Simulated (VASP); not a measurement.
# HfZn3 (P6_3/mmc) in VASP: further runs

One crystal, HfZn3, is run at these levels: PBEsol; tasks: single point.

Program: VASP 6.6.1. These are calculated values, not measurements. Logs are shortened: lines on timing, memory, paths and dates and some standing lists are left out, and cuts for length are marked.

### Step 1. The structure

It takes space group P6_3/mmc (No. 194, hexagonal). Conventional cell: a = 5.744 Å, b = 5.744 Å, c = 4.339 Å, α = 90.00°, β = 90.00°, γ = 120.00°. Around Hf (site symmetry -6m2) lie 12 Zn at 2.78 to 2.87 Å. Around Zn (site symmetry mm2) lie 8 Zn at 2.68 to 3.01 Å and 4 Hf at 2.78 to 2.87 Å.

The cell comes from a database or a generator and needn't be the stable form of this composition.

### Step 2. Single point, PBEsol

INCAR

```
SYSTEM = HfZn3
  PREC = Accurate
  ENCUT = 520
  EDIFF = 1E-6
  ISMEAR = -1
  SIGMA = 0.15
  LREAL = .FALSE.
  LASPH = .TRUE.
  NELM = 60
  ALGO = Normal
  ISIF = 2
  LWAVE = .FALSE.
  LCHARG = .FALSE.
  GGA = PS
  NBANDS = 56
```

KPOINTS

```
Automatic mesh
0
G
  4 4 5
  0 0 0
```

POSCAR

```
HfZn3
1.0
    5.7437720866      0.0000000000      0.0000000000
   -2.8718860433      4.9742525405      0.0000000000
    0.0000000000      0.0000000000      4.3389180000
Hf Zn
2 6
Direct
    0.3333333263      0.6666666737      0.7500000000
    0.6666666737      0.3333333263      0.2500000000
    0.1585177688      0.3170355200      0.2500000000
    0.1585177392      0.8414822608      0.2500000000
    0.3170355200      0.1585177688      0.7500000000
    0.6829644800      0.8414822312      0.2500000000
    0.8414822608      0.1585177392      0.7500000000
    0.8414822312      0.6829644800      0.7500000000
```

Potentials or basis: VASP PAW PBE potentials, release 64 (Hf_pv, Zn).

Started as:

```console
$ cat potpaw_PBE.64/Hf_pv/POTCAR potpaw_PBE.64/Zn/POTCAR > POTCAR
$ mpirun -np 1 vasp_std > vasp.out
```

OUTCAR:

```text
SYSTEM = HfZn3
   PREC = Accurate
   ENCUT = 520
   EDIFF = 1E-6
   ISMEAR = -1
   LREAL = .FALSE.
   LASPH = .TRUE.
   NELM = 60
   ISIF = 2
   GGA = PS

 ion  position               nearest neighbor table
   1  0.333  0.667  0.750-   3 2.78   3 2.78   6 2.78   6 2.78   4 2.78   4 2.78   5 2.87   8 2.87
                             7 2.87   7 2.87   5 2.87   8 2.87
   2  0.667  0.333  0.250-   8 2.78   8 2.78   5 2.78   5 2.78   7 2.78   7 2.78   6 2.87   3 2.87
                             4 2.87   4 2.87   6 2.87   3 2.87
   3  0.159  0.317  0.250-   5 2.68   5 2.68   7 2.68   7 2.68   4 2.73   6 2.73   1 2.78   1 2.78
                             2 2.87   2 2.87   6 3.01   4 3.01
   4  0.159  0.841  0.250-   5 2.68   5 2.68   8 2.68   8 2.68   3 2.73   6 2.73   1 2.78   1 2.78
                             2 2.87   2 2.87   3 3.01   6 3.01
   5  0.317  0.159  0.750-   3 2.68   3 2.68   4 2.68   4 2.68   7 2.73   8 2.73   2 2.78   2 2.78
                             1 2.87   1 2.87   8 3.01   7 3.01
   6  0.683  0.841  0.250-   8 2.68   8 2.68   7 2.68   7 2.68   4 2.73   3 2.73   1 2.78   1 2.78
                             2 2.87   2 2.87   3 3.01   4 3.01
   7  0.841  0.159  0.750-   6 2.68   6 2.68   3 2.68   3 2.68   8 2.73   5 2.73   2 2.78   2 2.78
                             1 2.87   1 2.87   8 3.01   5 3.01
   8  0.841  0.683  0.750-   6 2.68   6 2.68   4 2.68   4 2.68   7 2.73   5 2.73   2 2.78   2 2.78
                             1 2.87   1 2.87   5 3.01   7 3.01

  LATTYP: Found a hexagonal cell.
 ALAT       =     5.7437720866
 C/A-ratio  =     0.7554126338

  Lattice vectors:

 A1 = (   5.7437720866,   0.0000000000,   0.0000000000)
 A2 = (  -2.8718860433,   4.9742525405,   0.0000000000)
 A3 = (   0.0000000000,   0.0000000000,   4.3389180000)

Analysis of symmetry for initial positions (statically):
=====================================================================
 Subroutine PRICEL returns:
 Original cell was already a primitive cell.

 Routine SETGRP: Setting up the symmetry group for a
 hexagonal supercell.

 Subroutine GETGRP returns: Found 24 space group operations
 (whereof 12 operations were pure point group operations)
 out of a pool of 24 trial point group operations.

The static configuration has the point symmetry D_3d.
 The point group associated with its full space group is D_6h.

Analysis of symmetry for dynamics (positions and initial velocities):
=====================================================================
 Subroutine PRICEL returns:
 Original cell was already a primitive cell.

 Routine SETGRP: Setting up the symmetry group for a
 hexagonal supercell.

 Subroutine GETGRP returns: Found 24 space group operations
 (whereof 12 operations were pure point group operations)
 out of a pool of 24 trial point group operations.

[... 112 lines left out ...]
   NUPDOWN=      -1.0000    fix difference up-down
   EMIN   =  10.00;   EMAX   =-10.00  energy-range for DOS
   EFERMI =   0.00;   METHOD = LEGACY
   ISMEAR =    -1;   SIGMA  =   0.15  broadening in eV -4-tet -1-fermi 0-gaus
   EFERMI_NEDOS =   21; number of points for ismear=-14 and -15
   IALGO  =     38    algorithm
   IMIX   =      4    mixing-type and parameters
     AMIX     =   0.40;   BMIX     =  1.00
     AMIX_MAG =   1.60;   BMIX_MAG =  1.00
  volume/ion in A,a.u.               =      15.50       104.57
  Fermi-wavevector in a.u.,A,eV,Ry     =   1.482183  2.800921 29.890199  2.196868
  Thomas-Fermi vector in A             =   2.596001
   LORBIT       =      0    0 simple, 1 ext, 2 COOP (PROOUT), +10 PAW based schemes
   GGA     = PS    functional components
   LHFCALC =     F    Hartree Fock is set to
   AEXX    =    0.0000 exact exchange contribution
   IVDW    =     0    specifies the selected vdW correction
   LEPSILON=     F    determine dielectric tensor
   LRPA    =     F    only Hartree local field effects (RPA)
 non-spin polarized calculation
  energy-cutoff  :      520.00
  volume of cell :      123.97
 maximum number of plane-waves:      3401
 NGX is ok and might be reduce to    48
   NGX = 21   NGY = 21   NGZ = 17

 number of electron      92.0000014 magnetization

 Free energy of the ion-electron system (eV)
  ---------------------------------------------------
  ext. energy  EPLUGINS =         0.00000000
  ---------------------------------------------------
  free energy    TOTEN  =       -32.40498177 eV

  energy without entropy =      -32.17574542  energy(sigma->0) =      -32.29036359

 E-fermi :   3.8999     XC(G=0): -12.0807

 val. band max:        3.8544876897   @ k =   0.0000   0.0000   0.2000
 cond. band min:       3.9582184510   @ k =   0.2500  -0.0000   0.4000
 fundamental gap:      0.1037307613
 Fermi energy:         3.8999181078

 k-point     1 :       0.0000    0.0000    0.0000
  band No.  band energies     occupation
      1     -26.9398      2.00000
      2     -26.9066      2.00000
      3     -26.8405      2.00000
      4     -26.8405      2.00000
      5     -26.8001      2.00000
      6     -26.8001      2.00000
[... 697 lines left out ...]
     55       8.3802      0.00000
     56       8.7700      0.00000

------------------------ aborting loop because EDIFF is reached ----------------------------------------

  FORCE on cell =-STRESS in cart. coord.  units (eV):
  Direction    XX          YY          ZZ          XY          YZ          ZX
  --------------------------------------------------------------------------------------
  -------------------------------------------------------------------------------------
  Total        0.0675510      0.0675510     -1.7567018      0.0000000     -0.0000000      0.0000000
  in kB        0.8730438      0.8730438    -22.7039881      0.0000000     -0.0000000      0.0000000
  external PRESSURE =      -6.9859669 kB  Pullay stress =       0.0000000 kB

 VOLUME and BASIS-vectors are now :
 -----------------------------------------------------------------------------
  energy-cutoff  :      520.00
  volume of cell :      123.97
      direct lattice vectors                 reciprocal lattice vectors
     5.743772087  0.000000000  0.000000000     0.174101616  0.100517615  0.000000000
    -2.871886043  4.974252541  0.000000000     0.000000000  0.201035229  0.000000000
     0.000000000  0.000000000  4.338918000     0.000000000  0.000000000  0.230472205

 POSITION                                       TOTAL-FORCE (eV/Angst)
 -----------------------------------------------------------------------------------
     -0.00000      3.31617      3.25419        -0.000000      0.000000      0.000000
      2.87189      1.65808      1.08473        -0.000000     -0.000000      0.000000
      0.00000      1.57701      1.08473        -0.000000      0.014105      0.000000
     -1.50615      4.18575      1.08473         0.012215     -0.007052     -0.000000
      1.36573      0.78851      3.25419         0.012215      0.007052      0.000000
      1.50615      4.18575      1.08473        -0.012215     -0.007052     -0.000000
      4.37804      0.78851      3.25419        -0.012215      0.007052      0.000000
      2.87189      3.39724      3.25419        -0.000000     -0.014105      0.000000
 -----------------------------------------------------------------------------------
    total drift:                               -0.000017      0.000007      0.000000

  FREE ENERGIE OF THE ION-ELECTRON SYSTEM (eV)
  ---------------------------------------------------
  free  energy   TOTEN  =       -32.4049817697 eV

  energy  without entropy=      -32.1757454165  energy(sigma->0) =      -32.29036359
```

stdout:

```text
POSCAR found type information on POSCAR HfZn
 POSCAR found :  2 types and       8 ions
 scaLAPACK will be used
 -----------------------------------------------------------------------------
|                                                                             |
|                                                                             |
|     You enforced a specific xc type in the INCAR file but a different       |
|     I HOPE YOU KNOW WHAT YOU ARE DOING!                                     |
|                                                                             |
 -----------------------------------------------------------------------------

 LDA part: xc-table for (Slater+PW92), standard interpolation
 POSCAR, INCAR and KPOINTS ok, starting setup
 FFT: planning ... GRIDC
 FFT: planning ... GRID_SOFT
 FFT: planning ... GRID
 WAVECAR not read
 entering main loop
```

Run time: 2.3 min. Hardware: 1 thread of Intel Xeon Platinum 8259CL at 2.50GHz (Skylake/Cascade Lake), shared host; peak memory 0.28 GiB.

Results:

| Quantity | Value |
| --- | --- |
| Free energy | -32.4050 eV |
| Pressure | -0.7 GPa |
| Largest force | 0.014 eV/Å |
| Band gap on the k mesh | none (metal or under the smearing width) |

Forces on the atoms (eV/Å):
```
Hf   0.000  0.000  0.000
Hf   0.000  0.000  0.000
Zn   0.000  0.014  0.000
Zn   0.012 -0.007  0.000
Zn   0.012  0.007  0.000
Zn  -0.012 -0.007  0.000
Zn  -0.012  0.007  0.000
Zn   0.000 -0.014  0.000
```

Caveat: the PAW data sets were made with another functional, which shifts forces and pressure a little.

### Step 3. Single point, PBEsol

This run uses another cell than the first one, of 15.61 Å³/atom, 1.007 times its volume.

INCAR

```
SYSTEM = HfZn3
PREC = Accurate
ENCUT = 520
EDIFF = 1E-7
ISMEAR = -1
SIGMA = 0.15
LREAL = .FALSE.
LASPH = .TRUE.
NELM = 60
ALGO = Normal
ISIF = 2
LWAVE = .FALSE.
LCHARG = .FALSE.
GGA = PS
NBANDS = 56
```

KPOINTS is that of step 2.

POSCAR

```
HfZn3
1.0
    5.7652170000      0.0000000000      0.0000000000
   -2.8826085000      4.9928243803      0.0000000000
    0.0000000000      0.0000000000      4.3389180000
Hf Zn
2 6
Direct
    0.3333333333      0.6666666667      0.7500000000
    0.6666666667      0.3333333333      0.2500000000
    0.1589135000      0.3178270000      0.2500000000
    0.1589135000      0.8410865000      0.2500000000
    0.3178270000      0.1589135000      0.7500000000
    0.6821730000      0.8410865000      0.2500000000
    0.8410865000      0.1589135000      0.7500000000
    0.8410865000      0.6821730000      0.7500000000
```

Potentials or basis: VASP PAW PBE potentials, release 64 (Hf_pv, Zn).

Started as:

```console
$ cat potpaw_PBE.64/Hf_pv/POTCAR potpaw_PBE.64/Zn/POTCAR > POTCAR
$ mpirun -np 1 vasp_std > vasp.out
```

It took 2.1 min on 1 thread of Intel Xeon Platinum 8259CL at 2.50GHz (Skylake/Cascade Lake), shared host; peak memory 0.28 GiB.

Results (log left out):

| Property | Result |
| --- | --- |
| Free energy | -32.4022 eV |
| Pressure | -1.5 GPa |
| Largest force | 0.027 eV/Å |
| Band gap on the k mesh | none (metal or under the smearing width) |

Forces in eV/Å, atoms in the order of the input:
```
Hf   0.000  0.000  0.000
Hf   0.000  0.000  0.000
Zn   0.000 -0.027  0.000
Zn  -0.023  0.013  0.000
Zn  -0.023 -0.013  0.000
Zn   0.023  0.013  0.000
Zn   0.023 -0.013  0.000
Zn   0.000  0.027  0.000
```

Stress tensor (GPa, compression positive):
```
-0.99  0.00  0.00
 0.00 -0.99  0.00
 0.00  0.00 -2.63
```

Levels at points of the mesh, in eV from the Fermi level:
```
           k point  band 44  band 45  band 46  band 47  band 48  band 49
(0.00, 0.00, 0.00)    -1.39     0.47     0.47     0.57     0.70     0.70
(0.50, 0.00, 0.00)    -0.98    -0.60    -0.32     0.22     0.89     1.56
```

Caveat: the PAW data sets were made with another functional, which shifts forces and pressure a little. Spin-orbit coupling is left out, which matters for the levels of Hf.
